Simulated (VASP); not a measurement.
# Ir3Rh (Pm-3m) in VASP: further runs, part 2 of 2

VASP 6.6.1. The steps go on from the part before.

## 3. Single point, BLYP

File INCAR:

```
SYSTEM = Ir3Rh
  PREC = Accurate
  ENCUT = 500
  EDIFF = 1E-6
  ISMEAR = -1
  SIGMA = 0.1
  LREAL = .FALSE.
  LASPH = .TRUE.
  NELM = 120
  ALGO = Normal
  ISIF = 2
  LWAVE = .FALSE.
  LCHARG = .FALSE.
  GGA = B5
  ALDAX = 1.0
  AGGAX = 1.0
  AGGAC = 1.0
  ALDAC = 0.0
  NBANDS = 29
  GGA_COMPAT = .FALSE.
```

File KPOINTS:

```
regular mesh
0
G
  7 7 7
  0 0 0
```

File POSCAR:

```
Ir3Rh
1.0
    3.8403400000      0.0000000000      0.0000000000
    0.0000000000      3.8403400000      0.0000000000
    0.0000000000      0.0000000000      3.8403400000
Ir Rh
3 1
Direct
    0.5000000000      0.0000000000      0.5000000000
    0.0000000000      0.5000000000      0.5000000000
    0.5000000000      0.5000000000      0.0000000000
    0.0000000000      0.0000000000      0.0000000000
```

Potentials or basis: VASP PAW PBE potentials, release 64 (Ir, Rh_pv).

Command:

```
cat potpaw_PBE.64/Ir/POTCAR potpaw_PBE.64/Rh_pv/POTCAR > POTCAR
mpirun -np 1 vasp_std > vasp.out
```

OUTCAR:

```text
SYSTEM = Ir3Rh
   PREC = Accurate
   ENCUT = 500
   EDIFF = 1E-6
   ISMEAR = -1
   LREAL = .FALSE.
   LASPH = .TRUE.
   NELM = 120
   ISIF = 2
   GGA = B5

 ion  position               nearest neighbor table
   1  0.500  0.000  0.500-   2 2.72   3 2.72   4 2.72   3 2.72   4 2.72   2 2.72   3 2.72   3 2.72
                             2 2.72   4 2.72   4 2.72   2 2.72
   2  0.000  0.500  0.500-   1 2.72   3 2.72   4 2.72   3 2.72   4 2.72   1 2.72   4 2.72   4 2.72
                             1 2.72   3 2.72   3 2.72   1 2.72
   3  0.500  0.500  0.000-   1 2.72   2 2.72   4 2.72   1 2.72   2 2.72   1 2.72   4 2.72   1 2.72
                             2 2.72   4 2.72   2 2.72   4 2.72
   4  0.000  0.000  0.000-   1 2.72   2 2.72   3 2.72   1 2.72   2 2.72   2 2.72   3 2.72   2 2.72
                             1 2.72   3 2.72   1 2.72   3 2.72

  LATTYP: Found a simple cubic cell.
 ALAT       =     3.8403400000

  Lattice vectors:

 A1 = (   3.8403400000,   0.0000000000,   0.0000000000)
 A2 = (   0.0000000000,   3.8403400000,   0.0000000000)
 A3 = (   0.0000000000,   0.0000000000,   3.8403400000)

Analysis of symmetry for initial positions (statically):
=====================================================================
 Subroutine PRICEL returns:
 Original cell was already a primitive cell.

 Routine SETGRP: Setting up the symmetry group for a
 simple cubic supercell.

 Subroutine GETGRP returns: Found 48 space group operations
 (whereof 48 operations were pure point group operations)
 out of a pool of 48 trial point group operations.

The static configuration has the point symmetry O_h .

Analysis of symmetry for dynamics (positions and initial velocities):
=====================================================================
 Subroutine PRICEL returns:
 Original cell was already a primitive cell.

 Routine SETGRP: Setting up the symmetry group for a
[... 121 lines left out ...]
   EFERMI_NEDOS =   21; number of points for ismear=-14 and -15
   IALGO  =     38    algorithm
   IMIX   =      4    mixing-type and parameters
     AMIX     =   0.40;   BMIX     =  1.00
     AMIX_MAG =   1.60;   BMIX_MAG =  1.00
  volume/ion in A,a.u.               =      14.16        95.55
  Fermi-wavevector in a.u.,A,eV,Ry     =   1.481795  2.800187 29.874553  2.195718
  Thomas-Fermi vector in A             =   2.595661
   LORBIT       =      0    0 simple, 1 ext, 2 COOP (PROOUT), +10 PAW based schemes
   GGA     = B5    functional components
   LHFCALC =     F    Hartree Fock is set to
   AEXX    =    0.0000 exact exchange contribution
   IVDW    =     0    specifies the selected vdW correction
   LEPSILON=     F    determine dielectric tensor
   LRPA    =     F    only Hartree local field effects (RPA)
 non-spin polarized calculation
  energy-cutoff  :      500.00
  volume of cell :       56.64
 maximum number of plane-waves:      1449
   NGX = 15   NGY = 15   NGZ = 15

 number of electron      42.0000003 magnetization

 Free energy of the ion-electron system (eV)
  ---------------------------------------------------
  ext. energy  EPLUGINS =         0.00000000
  ---------------------------------------------------
  free energy    TOTEN  =       -28.30425644 eV

  energy without entropy =      -28.15046439  energy(sigma->0) =      -28.22736041

 E-fermi :  11.1350     XC(G=0): -13.2566

 val. band max:       11.1321608023   @ k =   0.2857   0.1429   0.0000
 cond. band min:      11.1936934516   @ k =   0.4286   0.0000   0.0000
 fundamental gap:      0.0615326493
 Fermi energy:        11.1350303972

 k-point     1 :       0.0000    0.0000    0.0000
  band No.  band energies     occupation
      1     -35.6813      2.00000
      2     -35.6813      2.00000
      3     -35.6813      2.00000
      4       1.0430      2.00000
      5       3.7686      2.00000
      6       3.9235      2.00000
[... 629 lines left out ...]
     28      18.3398      0.00000
     29      18.3398      0.00000

------------------------ aborting loop because EDIFF is reached ----------------------------------------

  FORCE on cell =-STRESS in cart. coord.  units (eV):
  Direction    XX          YY          ZZ          XY          YZ          ZX
  --------------------------------------------------------------------------------------
  -------------------------------------------------------------------------------------
  Total        8.5565952      8.5565952      8.5565952      0.0000000      0.0000000     -0.0000000
  in kB      242.0485811    242.0485811    242.0485811      0.0000000      0.0000000     -0.0000000
  external PRESSURE =     242.0485811 kB  Pullay stress =       0.0000000 kB

 VOLUME and BASIS-vectors are now :
 -----------------------------------------------------------------------------
  energy-cutoff  :      500.00
  volume of cell :       56.64
      direct lattice vectors                 reciprocal lattice vectors
     3.840340000  0.000000000  0.000000000     0.260393611  0.000000000  0.000000000
     0.000000000  3.840340000  0.000000000     0.000000000  0.260393611  0.000000000
     0.000000000  0.000000000  3.840340000     0.000000000  0.000000000  0.260393611

 POSITION                                       TOTAL-FORCE (eV/Angst)
 -----------------------------------------------------------------------------------
      1.92017      0.00000      1.92017         0.000000      0.000000      0.000000
      0.00000      1.92017      1.92017         0.000000      0.000000      0.000000
      1.92017      1.92017      0.00000         0.000000      0.000000      0.000000
      0.00000      0.00000      0.00000         0.000000      0.000000      0.000000
 -----------------------------------------------------------------------------------
    total drift:                                0.000000      0.000000      0.000000

  FREE ENERGIE OF THE ION-ELECTRON SYSTEM (eV)
  ---------------------------------------------------
  free  energy   TOTEN  =       -28.3042564362 eV

  energy  without entropy=      -28.1504643877  energy(sigma->0) =      -28.22736041
```

OSZICAR:

```text
N       E                     dE             d eps       ncg     rms          rms(c)
DAV:   1     0.452073975027E+03    0.45207E+03   -0.20783E+04  1232   0.146E+03
DAV:   2    -0.844827845188E+01   -0.46052E+03   -0.44184E+03  1160   0.461E+02
DAV:   3    -0.296789776380E+02   -0.21231E+02   -0.19225E+02  1298   0.105E+02
DAV:   4    -0.303179947720E+02   -0.63902E+00   -0.63517E+00  1328   0.182E+01
DAV:   5    -0.303354476467E+02   -0.17453E-01   -0.17450E-01  1383   0.290E+00    0.273E+01
DAV:   6    -0.286089834818E+02    0.17265E+01   -0.34140E+00  1336   0.182E+01    0.107E+01
DAV:   7    -0.287362408668E+02   -0.12726E+00   -0.27225E+00  1323   0.156E+01    0.657E+00
DAV:   8    -0.283152827720E+02    0.42096E+00   -0.87707E-01  1515   0.125E+01    0.195E+00
DAV:   9    -0.283058265631E+02    0.94562E-02   -0.66961E-02  1235   0.192E+00    0.603E-01
DAV:  10    -0.283043328092E+02    0.14938E-02   -0.67375E-03  1293   0.977E-01    0.125E-01
DAV:  11    -0.283042456357E+02    0.87173E-04   -0.33311E-04  1372   0.199E-01    0.534E-02
DAV:  12    -0.283042603230E+02   -0.14687E-04   -0.46423E-05  1300   0.711E-02    0.212E-02
DAV:  13    -0.283042568572E+02    0.34657E-05   -0.43432E-06  1240   0.196E-02    0.359E-03
DAV:  14    -0.283042564362E+02    0.42104E-06   -0.32160E-07   675   0.473E-03
   1 F= -.28304256E+02 E0= -.28227360E+02  d E =-.153792E+00
```

It took 41 s on 1 thread of AMD EPYC 7R43 (Zen 3), shared host; peak memory 0.14 GiB.

What came out:

- Free energy: -28.3043 eV
- Pressure: 24.2 GPa
- Band gap on the k mesh: zero (bands 21 and 22 overlap by 2.01 eV)

Levels at points of the mesh, in eV from the Fermi level:
```tsv
k point	band 19	band 20	band 21	band 22	band 23	band 24
(0.00, 0.00, 0.00)	1.08	1.08	1.09	1.68	1.68	1.68
```

Caveat: the cell stands under pressure; the PAW data sets were made with another functional, which shifts forces and pressure a little; spin-orbit coupling is left out, which moves the levels of the heavy elements.

## 4. Single point, LDA

File INCAR:

```
SYSTEM = Ir3Rh
PREC = Accurate
ENCUT = 500
EDIFF = 1E-6
ISMEAR = -1
SIGMA = 0.1
LREAL = .False.
LASPH = .True.
NELM = 120
ALGO = Normal
ISIF = 2
LWAVE = .False.
LCHARG = .True.
GGA = CA
LELF = .True.
LVHAR = .True.
NBANDS = 29
GGA_COMPAT = .False.
```

File KPOINTS:

```
regular mesh
0
Gamma
  7 7 7
  0 0 0
```

POSCAR is that of step 3.

Potentials or basis: VASP PAW LDA potentials, release 64 (Ir, Rh_pv).

Command:

```
cat potpaw_LDA.64/Ir/POTCAR potpaw_LDA.64/Rh_pv/POTCAR > POTCAR
mpirun -np 1 vasp_std > vasp.out
```

Wall time 22 s (1 thread of AMD EPYC 7R43 (Zen 3), shared host); peak memory 0.12 GiB.

Results (log left out):

* Free energy: -39.7129 eV
* Pressure: -9.9 GPa
* Band gap on the k mesh: zero (bands 21 and 22 overlap by 2.06 eV)

Levels at points of the mesh, in eV from the Fermi level:
| k point | band 19 | band 20 | band 21 | band 22 | band 23 | band 24 |
| --- | --- | --- | --- | --- | --- | --- |
| (0.00, 0.00, 0.00) | 1.09 | 1.09 | 1.13 | 1.67 | 1.67 | 1.67 |

Caveat: the cell stands under tension; spin-orbit coupling is left out, which moves the levels of the heavy elements.

## 5. Overview

```csv
level,potentials or basis,gap on the mesh (eV),pressure (GPa)
PBEsol,"VASP PAW PBE potentials, release 64 (Ir, Rh_pv)",none,-5.4
BLYP,"VASP PAW PBE potentials, release 64 (Ir, Rh_pv)",none,24.2
LDA,"VASP PAW LDA potentials, release 64 (Ir, Rh_pv)",none,-9.9
```

Alike in all rows: task single point; no spin polarisation; cell as given; k mesh 7 × 7 × 7; cutoff (eV) 500; smearing fermi-dirac 0.1 eV.

Caveats: spin-orbit coupling is left out, which moves the levels of the heavy elements; the cell stands under tension (at least some runs); the PAW data sets were made with another functional, which shifts forces and pressure a little (at least some runs); the cell stands under pressure (at least some runs).

Absolute energies hang on the potentials; compare differences alone.
